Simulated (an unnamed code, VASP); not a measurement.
## SnAu: VASP beside the unnamed code

Wanted: the spread between two codes on one cell, functional and k mesh.

Calculated with the unnamed code; plane waves, with VASP 6.6.1 beside it; relaxation of cell and atoms at PBEsol.

**1. Set-up**

Symmetry: P6_3/mmc, No. 194, hexagonal system. The conventional cell has a = 4.366 Å, b = 4.366 Å, c = 5.578 Å, α = 90.00°, β = 90.00°, γ = 120.00°. Nearest to Au lie 2 Au at 2.79 Å and 6 Sn at 2.88 Å. Nearest to Sn lie 6 Au at 2.88 Å. Farther neighbours are not listed.

**2. VASP: relaxation of cell and atoms, PBEsol**

The relaxed volume is the usual yardstick between codes: its relative difference is about their pressure difference at one cell divided by the bulk modulus.

Lines of VASP's logs that name or quote its potential files are left out.

The input, INCAR:

```
SYSTEM = SnAu
PREC = Accurate
ENCUT = 450
EDIFF = 1E-06
NELM = 100
ISMEAR = 1
SIGMA = 0.15
LREAL = .FALSE.
ALGO = Normal
GGA = PS
NBANDS = 31
LORBIT = 11
LWAVE = .FALSE.
LCHARG = .FALSE.
KPAR = 4
IBRION = 2
NSW = 50
ISIF = 3
EDIFFG = -0.004
```

The input, POSCAR:

```
SnAu
1.0
    4.3658047640      0.0000000000      0.0000000000
   -2.1829023820      3.7808978336      0.0000000000
    0.0000000000      0.0000000000      5.5776867249
Au Sn
2 2
Direct
    0.0000000000      0.0000000000      0.5000000000
    0.0000000000      0.0000000000      0.0000000000
    0.6666666667      0.3333333333      0.7500000000
    0.3333333333      0.6666666667      0.2500000000
```

The input, KPOINTS:

```
Automatic mesh
0
Gamma
10 10 6
0 0 0
```

PAW data sets: Au and Sn_d (PBE family, release 64).

Command:

```
$ mpirun -np 4 vasp_std
```

Numbers of over 12 decimals in the logs are rounded to 6 here.

The program printed:

```text
[banner, memory and clock lines left out]
running    4 mpi-ranks, on    1 nodes
 distrk:  each k-point on    1 cores,    4 groups
 distr:  one band on    1 cores,    1 groups

 POSCAR found type information on POSCAR AuSn
 POSCAR found :  2 types and       4 ions
|                                                                             |
|               ----> ADVICE to this user running VASP <----                  |
|                                                                             |
|     You enforced a specific xc type in the INCAR file but a different       |
|     [... a line on the potential file left out ...]
|     I HOPE YOU KNOW WHAT YOU ARE DOING!                                     |
|                                                                             |

 LDA part: xc-table for (Slater+PW92), standard interpolation
 POSCAR, INCAR and KPOINTS ok, starting setup
 FFT: planning ... GRIDC
 FFT: planning ... GRID_SOFT
 FFT: planning ... GRID
 WAVECAR not read
 entering main loop
       N       E                     dE             d eps       ncg     rms          rms(c)
DAV:   1     0.475074577700E+03    0.47507E+03   -0.22394E+04  3678   0.209E+03
DAV:   2     0.388173755703E+02   -0.43626E+03   -0.41845E+03  3571   0.577E+02
DAV:   3    -0.163518674395E+02   -0.55169E+02   -0.53734E+02  4007   0.166E+02
DAV:   4    -0.183842029632E+02   -0.20323E+01   -0.20208E+01  3938   0.346E+01
DAV:   5    -0.184463167502E+02   -0.62114E-01   -0.62104E-01  4575   0.631E+00    0.105E+01
DAV:   6    -0.172290380488E+02    0.12173E+01   -0.54975E+00  3780   0.152E+01    0.735E+00
DAV:   7    -0.171743223655E+02    0.54716E-01   -0.26212E-01  3873   0.419E+00    0.400E+00
DAV:   8    -0.171500450146E+02    0.24277E-01   -0.63120E-02  4196   0.232E+00    0.354E-01
DAV:   9    -0.171480298764E+02    0.20151E-02   -0.84586E-03  4236   0.945E-01    0.155E-01
DAV:  10    -0.171479144006E+02    0.11548E-03   -0.15822E-03  4253   0.395E-01    0.411E-02
DAV:  11    -0.171479157007E+02   -0.13001E-05   -0.42285E-05  3940   0.573E-02    0.160E-02
DAV:  12    -0.171479159766E+02   -0.27590E-06   -0.57668E-06  3968   0.252E-02
   1 F= -.17147916E+02 E0= -.17147298E+02  d E =-.171479E+02
[...]
2 F= -.17151509E+02 E0= -.17150866E+02  d E =-.359320E-02
[...]
3 F= -.17157959E+02 E0= -.17157209E+02  d E =-.100428E-01
[...]
4 F= -.17157949E+02 E0= -.17157199E+02  d E =-.100329E-01
[...]
5 F= -.17157952E+02 E0= -.17157201E+02  d E =-.282447E-05
[...]
6 F= -.17157960E+02 E0= -.17157210E+02  d E =-.114207E-04
[...]
7 F= -.17157961E+02 E0= -.17157210E+02  d E =-.116498E-04
 curvature:  -0.29 expect dE=-0.389E-05 dE for cont linesearch -0.123E-05
 ZBRENT: interpolating
 opt :   0.4987  next Energy=   -17.157961 (dE=-0.117E-04)
 bond charge predicted
       N       E                     dE             d eps       ncg     rms          rms(c)
DAV:   1    -0.171579656102E+02   -0.42621E-05   -0.10095E-04  3992   0.109E-01    0.138E-02
DAV:   2    -0.171579607999E+02    0.48103E-05   -0.11871E-05  3878   0.351E-02    0.560E-03
DAV:   3    -0.171579604021E+02    0.39786E-06   -0.77868E-07  1750   0.102E-02
   8 F= -.17157960E+02 E0= -.17157210E+02  d E =-.115075E-04
 curvature:  -0.08 expect dE=-0.447E-06 dE for cont linesearch -0.134E-06
 trial: gam= 0.00000 g(F)=  0.487E-48 g(S)=  0.594E-05 ort =-0.101E-04 (trialstep = 0.832E+00)
 search vector abs. value=  0.594E-05
 reached required accuracy - stopping structural energy minimisation
```

Parts of OUTCAR (step 2):

```text
ion  position               nearest neighbor table
   1  0.000  0.000  0.500-   2 2.79   2 2.79   4 2.88   3 2.88   3 2.88   4 2.88   3 2.88   4 2.88

  LATTYP: Found a hexagonal cell.
 ALAT       =     4.3658047640
 C/A-ratio  =     1.2775850104

 Subroutine GETGRP returns: Found 24 space group operations
 (whereof 12 operations were pure point group operations)

The static configuration has the point symmetry D_3d.
 The point group associated with its full space group is D_6h.

 Found     56 irreducible k-points:

   k-points           NKPTS =     56   k-points in BZ     NKDIM =     56   number of bands    NBANDS=     31

   dimension x,y,z NGX =    30 NGY =   30 NGZ =   40
   dimension x,y,z NGXF=    60 NGYF=   60 NGZF=   80

   ENCUT  =  450.0 eV  33.07 Ry    5.75 a.u.   7.55  7.55  9.65*2*pi/ulx,y,z

   NELECT =      50.0000    total number of electrons

 k-points in reciprocal lattice and weights: Automatic mesh
   0.00000000  0.00000000  0.00000000       0.002
   0.10000000  0.00000000  0.00000000       0.010
   0.20000000  0.00000000  0.00000000       0.010
   0.30000000  0.00000000  0.00000000       0.010
   0.40000000 -0.00000000  0.00000000       0.010
   0.50000000  0.00000000  0.00000000       0.005
   0.10000000  0.10000000  0.00000000       0.010
   0.20000000  0.10000000  0.00000000       0.020
   0.30000000  0.10000000  0.00000000       0.020
[...]
0.40000000  0.20000000  0.50000000       0.010
   0.30000000  0.30000000  0.50000000       0.010

 average (electrostatic) potential at core
       1 -65.8296       2 -65.8296       3 -98.5437       4 -98.5437

 E-fermi :   8.3351

 k-point     1 :       0.0000    0.0000    0.0000
  band No.  band energies     occupation
    ...
     19       3.6409      2.00000
     20       3.6409      2.00000
     21       4.5975      2.00000
     22       4.5975      2.00000
     23       7.4768      2.00000
     24       9.2311     -0.00000
     25       9.2311     -0.00000
     26      11.2035     -0.00000
     27      11.2938     -0.00000
     28      11.6639      0.00000
    ...

 k-point     2 :       0.1000    0.0000    0.0000
  band No.  band energies     occupation
    ...
     20       3.6605      2.00000
     21       4.5898      2.00000
     22       4.5981      2.00000
     23       7.4492      2.00000
     24       8.0541      2.02355
     25       8.8452     -0.00002
     26      10.4487     -0.00000
     27      11.9309      0.00000
     28      12.1299      0.00000
     29      12.4126      0.00000
    ...

 k-point     3 :       0.2000    0.0000    0.0000
  band No.  band energies     occupation
    ...
     21       4.5711      2.00000
     22       4.6001      2.00000
     23       6.3857      2.00000
     24       7.3587      2.00000
     25       8.0697      2.03126
     26       9.6241     -0.00000
     27      11.7049      0.00000
     28      12.3952      0.00000
     29      12.7406      0.00000
     30      13.2343      0.00000
    ...

  Total       -0.0156771     -0.0156771     -0.0008813      0.0000000      0.0000000      0.0000000
  in kB       -0.2783652     -0.2783652     -0.0156483      0.0000000      0.0000000      0.0000000
  external PRESSURE =      -0.1907929 kB  Pullay stress =       0.0000000 kB

  energy-cutoff  :      450.00
  volume of cell :       90.23
      direct lattice vectors                 reciprocal lattice vectors
     4.337338512 -0.000000000 -0.000000000     0.230556134  0.133111646  0.000000000
    -2.168669256  3.756245336  0.000000000     0.000000000  0.266223292  0.000000000
    -0.000000000 -0.000000000  5.538403132     0.000000000  0.000000000  0.180557460

 POSITION                                       TOTAL-FORCE (eV/Angst)
 -----------------------------------------------------------------------------------
      4.33734     -0.00000      2.76920         0.000000      0.000000     -0.000000
      4.33734     -0.00000     -0.00000         0.000000     -0.000000     -0.000000
      2.16867      1.25208      4.15380        -0.000000     -0.000000     -0.000000
     -0.00000      2.50416      1.38460        -0.000000      0.000000      0.000000
 -----------------------------------------------------------------------------------
    total drift:                               -0.000000      0.000000     -0.000000

  FREE ENERGIE OF THE ION-ELECTRON SYSTEM (eV)
  ---------------------------------------------------
  free  energy   TOTEN  =       -17.1579604021 eV

  energy  without entropy=      -17.1557085180  energy(sigma->0) =      -17.15720977

 reached required accuracy - stopping structural energy minimisation

 total charge
# of ion       s       p       d       tot
------------------------------------------
    1        0.644   0.418   8.684   9.746
    2        0.644   0.418   8.684   9.746
    3        1.205   0.984  10.009  12.198
    4        1.205   0.984  10.009  12.198
--------------------------------------------------
tot          3.699   2.803  37.386  43.889

[... 3 further parts left out ...]
```

The run keeps the 24 symmetry operations of its start, so it cannot find a distortion of lower symmetry.

**3. The unnamed code: relaxation of cell and atoms, PBEsol**

The unnamed code runs on its default PAW (the set named soft_2) files.

The same cell, functional, mesh and smearing now go to the unnamed code, which takes its cutoff from its data sets.

The input, input.yaml:

```yaml
crystal:
  lattice:
    - [4.365804764, 0.0, 0.0]
    - [-2.182902382, 3.7808978336, 0.0]
    - [0.0, 0.0, 5.5776867249]
  atoms:
    - { symbol: Au, position: [0.0, 0.0, 0.5] }
    - { symbol: Au, position: [0.0, 0.0, 0.0] }
    - { symbol: Sn, position: [0.6666666667, 0.3333333333, 0.75] }
    - { symbol: Sn, position: [0.3333333333, 0.6666666667, 0.25] }
hamiltonian:
  xc: pbesol
  pseudopotentials: { kind: paw }
kpoints:
  mp_grid: { grid: [10, 10, 6] }
scf:
  occupations: { method: methfessel_paxton, width: 0.15 }
relax:
  f_tol: 0.01
  max_steps: 60
  cell: { stress_tol: 0.05 }
output:
  forces: true
  stress: true
  write_density: true
  write_potential: true
  elf: true
  volumetric_format: npy
```

Command:

```
$ dft run input.yaml --threads 4 --pin off --max-ram 9216MiB --backend cpu --events-out ev --progress --plain --runs-dir out
```

The program printed:

```text
Engine: dft, aarch64-unknown-linux-gnu
Pseudopotentials: kind: paw
Pseudopotential: Au, paw, valence charge 19, recommended cutoff 420 eV (normal), Au.paw
Pseudopotential: Sn, paw, valence charge 14, recommended cutoff 420 eV (normal), Sn.paw
Functional definition: PBEsol
  exchange = pbesol_x
  correlation = pbesol_c
Crystal: 4 atoms, lattice volume = 92.069 Å³
Basis set: ecut = 420 eV, 1813 PW (Γ), exchange–correlation on 60×60×80 points (8 copies of the dense FFT grid, shifted against one another)
Bands: 40, of which v1, the nominal top of the filled ones, is band 33 counted from 1 (32 counted from 0)
Symmetry: 24 space group operations
Space group: P63/mmc (ITA 194), of the structure as read, at distance tolerance 4.5e-5 Å
k-points: 56 of 600
Non-local potential: Au, projectors of the file, l = 0: 3, l = 1: 2, l = 2: 2, l = 3: 1
Non-local potential: Sn, projectors of the file, l = 0: 2, l = 1: 2, l = 2: 2, l = 3: 2
PAW form: soft (Blöchl's): semilocal exchange-correlation on the pseudo side does not see the compensation charge
PAW frozen core: Au, regenerated for the run's functional, and the local potential with it (the file was generated under x = pbe(κ = 0.804, μ = 0.219515), c = pbe(β = 0.066725))
PAW frozen core: Sn, regenerated for the run's functional, and the local potential with it (the file was generated under x = pbe(κ = 0.804, μ = 0.219515), c = pbe(β = 0.066725))
PAW one-centre angular grid: Au, 590 points (default); XC on 64 Gauss nodes
PAW one-centre angular grid: Sn, 590 points (default); XC on 64 Gauss nodes
Initial density: superposition of atomic densities (neutral atoms: chi_scale 0, normalization atom), corrected by the library's trained network
Initial wavefunctions: pseudopotential atomic-orbital guess
Functional: x = pbesol(κ = 0.804, μ = 0.123457), c = pbesol(β = 0.046)
SCF iter   1: F=—  HF=-37914.540636 eV  |F-HF|=—  |Δ(HF+E_count)|=         —  Δρ=4.08e-3  dr2=1.38e-2  ethr=1.77e-3  ⟨swp⟩=6.8  Hψ=8963  notcnv=0  defer=4
preconditioner: auto → LDOS  [metal: Δε(μ)=0.047 eV  Ē_g=15.473 eV  σ=0.150 eV  W_gap=0.26  n_scr=22 (ndim 8)  ℏωp=27.4 eV  f_vac=0.027  D(μ)=1.52/eV (n_scr^D=8)  β→1.0]
SCF iter   2: F=—  HF=-37914.540548 eV  |F-HF|=—  |Δ(HF+E_count)|=   8.78e-5  S|Δr|=    0.00e0  Δρ=3.33e-3  dr2=9.71e-3  ethr=2.10e-5  ⟨swp⟩=2.2  Hψ=4359  notcnv=0  defer=4
SCF iter   3: F=—  HF=-37914.536972 eV  |F-HF|=—  |Δ(HF+E_count)|=   3.58e-3  S|Δr|=    0.00e0  Δρ=3.86e-4  dr2=1.41e-4  ethr=1.47e-5  ⟨swp⟩=2.0  Hψ=3524  notcnv=0  defer=4
SCF iter   4: F=—  HF=-37914.536948 eV  |F-HF|=—  |Δ(HF+E_count)|=   2.34e-5  S|Δr|=    0.00e0  Δρ=8.83e-5  dr2=6.85e-6  ethr=2.14e-7  ⟨swp⟩=2.0  Hψ=3858  notcnv=0  defer=4
SCF iter   5: F=—  HF=-37914.536954 eV  |F-HF|=—  |Δ(HF+E_count)|=   5.34e-6  S|Δr|=    0.00e0  Δρ=1.78e-5  dr2=3.04e-7  ethr=1.04e-8  ⟨swp⟩=2.0  Hψ=3528  notcnv=0  defer=4
SCF iter   6: F=-37914.536954 eV  HF=-37914.536954 eV  |F-HF|=1.02e-10  |Δ(HF+E_count)|=   1.00e-7  S|Δr|=    0.00e0  Δρ=3.10e-6  dr2=9.09e-9  ethr=1.52e-10  ⟨swp⟩=8.6  Hψ=13117  notcnv=0
SCF 1 converged in 6 iterations: F = -37914.536954 eV  dr2 = 9.09e-9
  greatest PAW one-centre occupation: 1.001 electrons in one spin orbital (limit 2), on the Au atom at site 0 (counted from 0), in its partial waves of l = 0
relax step   1: F+E_penalty+E_count = -37914.53695385 eV  Δ(F+E_penalty+E_count) = +0.000e0 eV  max|allowed force component| = 1.850e-17 eV/Å  Δτ_max = 0.0000 Å  P = -1.669 GPa  Ω = 92.069 Å³  (6 SCF iters, dr2 threshold 1.00e-7 eV, accepted)
[...]
relax step   2: F+E_penalty+E_count = -37914.53424612 eV  Δ(F+E_penalty+E_count) = +2.708e-3 eV  max|allowed force component| = 5.667e-17 eV/Å  Δτ_max = 0.0000 Å  P = +2.182 GPa  Ω = 88.243 Å³  energy of the carried Pulay correction = +1.191e-3 eV  (6 SCF iters, dr2 threshold 4.00e-7 eV, rejected (line search))
[...]
relax step   3: F+E_penalty+E_count = -37914.54703234 eV  Δ(F+E_penalty+E_count) = -1.008e-2 eV  max|allowed force component| = 4.684e-17 eV/Å  Δτ_max = 0.0000 Å  P = -0.099 GPa  Ω = 90.365 Å³  energy of the carried Pulay correction = +5.236e-4 eV  (8 SCF iters, accepted)
[...]
relax step   4: F+E_penalty+E_count = -37914.54709375 eV  Δ(F+E_penalty+E_count) = -6.142e-5 eV  max|allowed force component| = 6.592e-17 eV/Å  Δτ_max = 0.0000 Å  P = -0.002 GPa  Ω = 90.267 Å³  energy of the carried Pulay correction = +5.541e-4 eV  (4 SCF iters, dr2 threshold 3.00e-8 eV, accepted)
[...]
relax step   5: F+E_penalty+E_count = -37914.54656033 eV  Δ(F+E_penalty+E_count) = +5.334e-4 eV  max|allowed force component| = 6.997e-17 eV/Å  Δτ_max = 0.0000 Å  P = +0.000 GPa  Ω = 90.267 Å³  stress off target by 7.98e-4 GPa  SCF on the basis re-selected at this cell (its energy is not comparable with the rows above)  (5 SCF iters)
basis re-selected at this cell: Δ(F+E_penalty+E_count) = +5.334e-4 eV, ΔP = +0.002 GPa vs the last step (what re-selecting the basis moved, of the pressure what is left beyond the Pulay correction that the steps carried, after the strain that the cell walked since its last selection, with what the two solves' SCF thresholds leave and, on support functions, any second-order correction that the steps lacked; it is no m [...]
SCF converged after 5 iterations
Stability not checked: this state was not tested for a lower state beside it, because cold or Methfessel-Paxton smearing, or corrected tetrahedra, fill the levels in a way that the test cannot read (fill_not_monotonic; see scf.lower_state_search)
Free energy (F): -37914.546560 eV
Harris-Foulkes:  -37914.546560 eV  (|F-HF|=2.18e-11)
Internal energy: -37914.544319 eV  (E = F + TS)
E sigma→0 (E₀):  -37914.546000 eV
Entropy (-TS):   -0.002242 eV (-0.560 meV/atom)
Fermi energy:    14.204960 eV
--- Per-component energies (eV) ---
  E_band       = -757.657025
  E_kinetic    = 1584.377849
  E_local      = -6317.583069  (includes V_loc(G=0)·N_el)
  E_nonlocal   = 90.802522
  E_hartree    = 3033.396460
  E_xc         = -1212.993936
  E_vxc        = -744.954124  (∫ρ·V_xc dr)
  E_paw        = -27261.538618  (= ΣΔE_a)
  E_vpaw       = -1437.095525  (= ΣTr[D̂ρ^β])
  E_aug_tail   = 0.002707  (compensation charges beyond the density's cutoff)
  E_ewald      = -7832.196870
  E_core_change = 1.188638  (= ΣΔE_core)
  E_smearing   = -0.002242  (= −TS)
  E_closure    = -0.000000  (closes the sum)
  Σ components = -37914.546560   (vs F -37914.546560, Δ=0.00e0)
--- Forces (eV/Å), atoms counted from 1 ---
  atom   1  Au    -0.00000000    -0.00000000    -0.00000000
  atom   2  Au     0.00000000     0.00000000     0.00000000
  atom   3  Sn     0.00000000     0.00000000    -0.00000000
  atom   4  Sn    -0.00000000    -0.00000000     0.00000000
  max |Σ_I F_I| component: 1.39e-17 eV/Å
--- Stress (GPa, compression-positive) ---
        0.000424      -0.000000       0.000000
       -0.000000       0.000424      -0.000000
        0.000000      -0.000000      -0.000798
  P = ⅓ Tr σ = 0.0000 GPa (0.000 kbar)
--- Band table (eV; the first three rows and the last of 56) ---
  k-point 0: bands = [... 29 lower, 10.4721, 13.3534, 15.0982, 15.0982, 17.0703, 17.1784, 17.5393, 17.5393, ... 3 higher]
  k-point 1: bands = [... 29 lower, 10.2694, 13.1848, 15.3837, 15.3837, 16.6853, 17.4384, 17.4905, 17.4905, ... 3 higher]
  k-point 2: bands = [... 29 lower, 9.8304, 13.3311, 15.5668, 16.0584, 16.0584, 17.2815, 17.2815, 18.3172, ... 3 higher]
  k-point 55: bands = [... 29 lower, 9.6197, 10.9588, 10.9588, 12.1229, 12.1229, 19.0426, 19.0426, 19.9186, ... 3 higher]
--- Relaxed structure (4 steps of the walk, 3 accepted, 1 SCFs on fresh bases) ---
  F+E_penalty+E_count = -37914.54656033 eV   max|allowed force component| = 6.997e-17 eV/Å   (the final SCF, on the basis selected at the relaxed cell)
  cell:  # Å, volume = 90.2673 Å³
    - [4.336854, 0, 0]
    - [-2.168427, 3.755826, 0]
    - [0, 0.0, 5.541789]
  atoms:
    - { symbol: Au, position: [0, 0, 0.5] }
    - { symbol: Au, position: [0, 0, 0] }
    - { symbol: Sn, position: [0.666667, 0.333333, 0.75] }
    - { symbol: Sn, position: [0.333333, 0.666667, 0.25] }
```

The job ended after 16 s (4 threads of Arm Neoverse V1, shared host; peak memory 0.53 GiB; 60 s of CPU time).

**4. Differences**

Known differences besides the PAW data sets themselves: both relaxations stop at a tolerance, which leaves soft axes loose, and VASP keeps its plane-wave basis; the data sets hold 66 valence electrons in the unnamed code (default PAW (the set named soft_2) files) and 50 in VASP; the cutoff is 420 eV in the unnamed code and 450 eV in VASP; the unnamed code makes its cores anew for this functional, VASP keeps those of its PBE data sets; VASP leaves aspherical gradient terms in its spheres out (LASPH is not set), the unnamed code keeps them; the unnamed code adds a Pulay correction to the stress that steers its cell, VASP none. Total energies have different zeros and are not compared.

The two programs side by side:

| quantity | unnamed code | VASP | difference |
| --- | --- | --- | --- |
| volume (Å³) | 90.27 | 90.23 | +0.04 % |
| edge a after relaxation, in the typed setting (Å) | 4.337 | 4.337 | -0.01 % |
| edge c after relaxation, in the typed setting (Å) | 5.542 | 5.538 | +0.06 % |

The walks stopped with 0.00 GPa left in the unnamed code and -0.02 GPa in VASP; each walk ends within a tolerance, so the volume difference is uncertain by about these residues over the bulk modulus, most in soft cells.

**5. Results**

| Property | Result |
| --- | --- |
| difference in edge c after relaxation, in the typed setting (relaxation of cell and atoms, PBEsol) | 0.061 % |

**Reading.** The difference in edge c after relaxation, in the typed setting is 0.061 % (relaxation of cell and atoms, PBEsol), within the 1.2 % picked in this series as the mark of a large difference, as far as the stopping tolerances let one tell. How closely two codes agree says nothing of how well the functional describes the real material.

[Lines on the potential files, build, host, timing and source positions are cut from VASP's logs without a mark.]

[Logs are printed without paths, hosts, clocks, repeated set-up lines and the standing remarks that a program may print on its own settings, such as how far it seeks lower states.]

[Hosts, paths, dates, database ids (printed as entryN), source tags and the programs' standing remarks are cut or masked in the printed files.]
